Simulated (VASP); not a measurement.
# Dynamics of In2HgTe4 at finite temperature, part 2 of 4

Wanted: temperature and structure of In2HgTe4 along a short trajectory. The start is a cell from a database of measured crystal structures.

VASP 6.6.1; PBEsol; plane waves and PAW (Hg, Te, In).

So far: Starting point; Relax the host.

### 2. Relax the host (continued)

From OUTCAR (step 2):

```text
ion  position               nearest neighbor table
   1  0.000  0.000  0.000-   4 2.76   5 2.76   3 2.76   2 2.76
   2  0.135  0.635  0.040-   1 2.76   6 2.76   7 2.76
   3  0.905  0.865  0.500-   1 2.76   6 2.76   7 2.76
   4  0.595  0.095  0.960-   1 2.76   6 2.76   7 2.76
   5  0.365  0.405  0.500-   6 2.76   1 2.76   7 2.76
   6  0.500  0.500  0.000-   3 2.76   4 2.76   5 2.76   2 2.76
   7  0.750  0.250  0.500-   3 2.76   5 2.76   4 2.76   2 2.76

  LATTYP: Found a body centered tetragonal cell.
 ALAT       =     6.1860000000
 C/A-ratio  =     1.9996766893

 Subroutine GETGRP returns: Found  4 space group operations
 (whereof  4 operations were pure point group operations)

The static configuration has the point symmetry S_4 .

 Found     14 irreducible k-points:

   k-points           NKPTS =     14   k-points in BZ     NKDIM =     14   number of bands    NBANDS=     28

   dimension x,y,z NGX =    48 NGY =   48 NGZ =   48
   dimension x,y,z NGXF=    96 NGYF=   96 NGZF=   96

   ENCUT  =  350.0 eV  25.72 Ry    5.07 a.u.  11.56 11.56 11.56*2*pi/ulx,y,z

   NELECT =      42.0000    total number of electrons

 k-points in reciprocal lattice and weights: Automatic mesh
   0.00000000  0.00000000  0.00000000       0.016
   0.25000000  0.00000000 -0.00000000       0.125
   0.50000000  0.00000000 -0.00000000       0.062
   0.25000000  0.25000000 -0.00000000       0.125
   0.50000000  0.25000000 -0.00000000       0.125
   0.50000000 -0.25000000 -0.25000000       0.125
  -0.25000000  0.25000000  0.00000000       0.062
   0.50000000  0.50000000 -0.00000000       0.031
   0.25000000  0.25000000  0.25000000       0.031
[...]
-0.25000000 -0.25000000  0.25000000       0.031
   0.50000000  0.50000000  0.50000000       0.016

 average (electrostatic) potential at core
       1 -39.3639       2 -90.2427       3 -90.2427       4 -90.2427       5 -90.2427
       6 -38.6855       7 -38.7451

 E-fermi :   3.8364

 k-point     1 :       0.0000    0.0000    0.0000
  band No.  band energies     occupation
    ...
     17       1.5048      2.00000
     18       1.5048      2.00000
     19       3.3171      2.00000
     20       3.5975      1.99927
     21       3.5975      1.99927
     22       4.0616      0.00145
     23       4.8525      0.00000
     24       5.8277      0.00000
     25       6.8136      0.00000
     26       7.3331      0.00000
    ...

 k-point     2 :       0.2500    0.0000   -0.0000
  band No.  band energies     occupation
    ...
     17       1.6646      2.00000
     18       1.8505      2.00000
     19       2.1721      2.00000
     20       3.0368      2.00000
     21       3.2907      2.00000
     22       5.2778      0.00000
     23       5.5409      0.00000
     24       5.9259      0.00000
     25       6.4107      0.00000
     26       6.9404      0.00000
    ...

 k-point     3 :       0.5000    0.0000   -0.0000
  band No.  band energies     occupation
    ...
     17       1.5476      2.00000
     18       2.0408      2.00000
     19       2.1491      2.00000
     20       2.4754      2.00000
     21       2.9788      2.00000
     22       5.5535      0.00000
     23       5.9783      0.00000
     24       6.3070      0.00000
     25       6.7109      0.00000
     26       7.3955      0.00000
    ...

  Total       -0.0002948     -0.0002948      0.0838187     -0.0000000      0.0000000      0.0000000
  in kB       -0.0019552     -0.0019552      0.5559863     -0.0000000      0.0000000      0.0000000
  external PRESSURE =       0.1840253 kB  Pullay stress =       0.0000000 kB

  energy-cutoff  :      350.00
  volume of cell :      241.54
      direct lattice vectors                 reciprocal lattice vectors
    -3.124071071  3.124071061  6.187081410    -0.000000000  0.160047576  0.080813548
     3.124071071 -3.124071061  6.187081410     0.160047576  0.000000000  0.080813548
     3.124071061  3.124071071 -6.187081410     0.160047575  0.160047576  0.000000000

 POSITION                                       TOTAL-FORCE (eV/Angst)
 -----------------------------------------------------------------------------------
      0.00000      0.00000      0.00000        -0.000000      0.000000      0.000000
      1.74782     -1.36478      4.45065         0.005028      0.006672      0.014245
      1.36478      1.74782      7.92351        -0.006672      0.005028     -0.014245
      1.37625      4.48885     -1.73643        -0.005028     -0.006672      0.014245
      1.75929      1.37625      1.73643         0.006672     -0.005028     -0.014245
      0.00000      0.00000      6.18708        -0.000000      0.000000      0.000000
     -0.00000      3.12407      3.09354        -0.000000      0.000000      0.000000
 -----------------------------------------------------------------------------------
    total drift:                               -0.000003     -0.000003     -0.000003

  FREE ENERGIE OF THE ION-ELECTRON SYSTEM (eV)
  ---------------------------------------------------
  free  energy   TOTEN  =       -22.3582007034 eV

  energy  without entropy=      -22.3581893170  energy(sigma->0) =      -22.35819501

 reached required accuracy - stopping structural energy minimisation

 total charge
# of ion       s       p       d       tot
------------------------------------------
    1        0.743   0.410   9.343  10.496
    2        1.389   1.964   0.024   3.377
    3        1.389   1.964   0.024   3.377
    4        1.389   1.964   0.024   3.377
    5        1.389   1.964   0.024   3.377
    6        1.203   1.259   0.178   2.640
    7        1.200   1.233   0.174   2.607
--------------------------------------------------
tot          8.700  10.758   9.793  29.251

[... 3 further parts left out ...]
```

The gap is read on the k-mesh alone, so it is an upper bound where the band edges lie off the mesh. The PAW data sets were made with PBE, which is usual practice but a small mismatch for other functionals. The data set In keeps the semicore shell frozen, which is cheaper and a little less accurate. The run keeps the 4 symmetry operations of its start, so it cannot find a distortion of lower symmetry.

Relaxation path:

```
step  energy less that of the first step (eV)  largest force (eV/Å)  pressure (GPa)  volume (Å³)
   1                                   0.0000                0.6206            2.86       236.68
   2                                  -0.1321                0.1201           -0.75       253.59
   3                                  -0.1388                0.1981           -0.19       250.34
   4                                  -0.1387                0.2054           -0.12       250.07
   5                                  -0.1454                0.1904           -0.10       249.36
   6                                  -0.1620                0.1478           -0.06       247.27
   7                                  -0.1788                0.0988            0.07       243.10
   8                                  -0.1794                0.1028            0.11       242.14
   9                                  -0.1808                0.0486           -0.30       243.39
  10                                  -0.1814                0.0513           -0.16       242.95
  11                                  -0.1826                0.0262            0.07       241.02
  12                                  -0.1829                0.0165            0.02       241.54
```

```
conventional cell, symmetrised  before   after  change
                         a (Å)   6.186   6.248  +1.0 %
                         b (Å)   6.186   6.248  +1.0 %
                         c (Å)  12.370  12.374  +0.0 %
              volume (Å³/atom)   33.81   34.51  +2.1 %
```

The atoms that moved most (Å, as changes of fractional coordinates times the final cell):

```
atom      dx      dy      dz  length
 Te3  -0.072   0.061   0.066   0.115
 Te2   0.061   0.072  -0.066   0.115
 Te4  -0.061  -0.072  -0.066   0.115
 Te5   0.072  -0.061   0.066   0.115
```

The relaxed structure:

```cif
data_structure
_symmetry_space_group_name_H-M 'P 1'
_symmetry_Int_Tables_number 1
_cell_length_a 7.6026
_cell_length_b 7.6026
_cell_length_c 7.6026
_cell_angle_alpha 131.475
_cell_angle_beta 131.475
_cell_angle_gamma 71.060
_cell_volume 241.54
loop_
_atom_site_label
_atom_site_type_symbol
_atom_site_fract_x
_atom_site_fract_y
_atom_site_fract_z
_atom_site_occupancy
Hg1 Hg 0.00000 0.00000 0.00000 1
Te2 Te 0.14124 0.63941 0.06130 1
Te3 Te 0.92006 0.85876 0.49816 1
Te4 Te 0.57810 0.07994 0.93870 1
Te5 Te 0.36059 0.42190 0.50184 1
In6 In 0.50000 0.50000 0.00000 1
In7 In 0.75000 0.25000 0.50000 1
```

Numbers from this step:

```yaml
electronic_cycles: 97
electrons: 42
free_energy_toten: -22.36 eV
fermi_energy: 3.836 eV
labelled_metallic_from_the_levels_on_this_mesh: no
gap_on_the_k_mesh: 0.4641 eV
least_direct_gap_on_the_k_mesh: 0.4641 eV
```

The run ended after 12 ionic steps, 0.183 eV below its first step, once forces and stress met EDIFFG = -0.02.

Measured cost of the runs behind these results (VASP, PBEsol, In2HgTe4), all on 4 MPI ranks of AMD EPYC 7R43 (Zen 3), shared host:

| run | atoms | k-mesh | cutoff | wall time |
| --- | --- | --- | --- | --- |
| cell relaxation | 7 | 4×4×4 | 350 eV | 3.5 min |
| dynamics of 200 steps | 28 | 1×1×1 | 220 eV | 7.4 min |

(Part 2 of 4 ends here.)

[Lines on the potential files, build, host, timing and source positions are cut from VASP's logs without a mark.]

[Logs are printed without paths, hosts, clocks, repeated set-up lines and the standing remarks that a program may print on its own settings, such as how far it seeks lower states.]

[Hosts, paths, dates, database ids (printed as entryN), source tags and the programs' standing remarks are cut or masked in the printed files.]

[Runs that stopped without an error message from VASP are left out.]
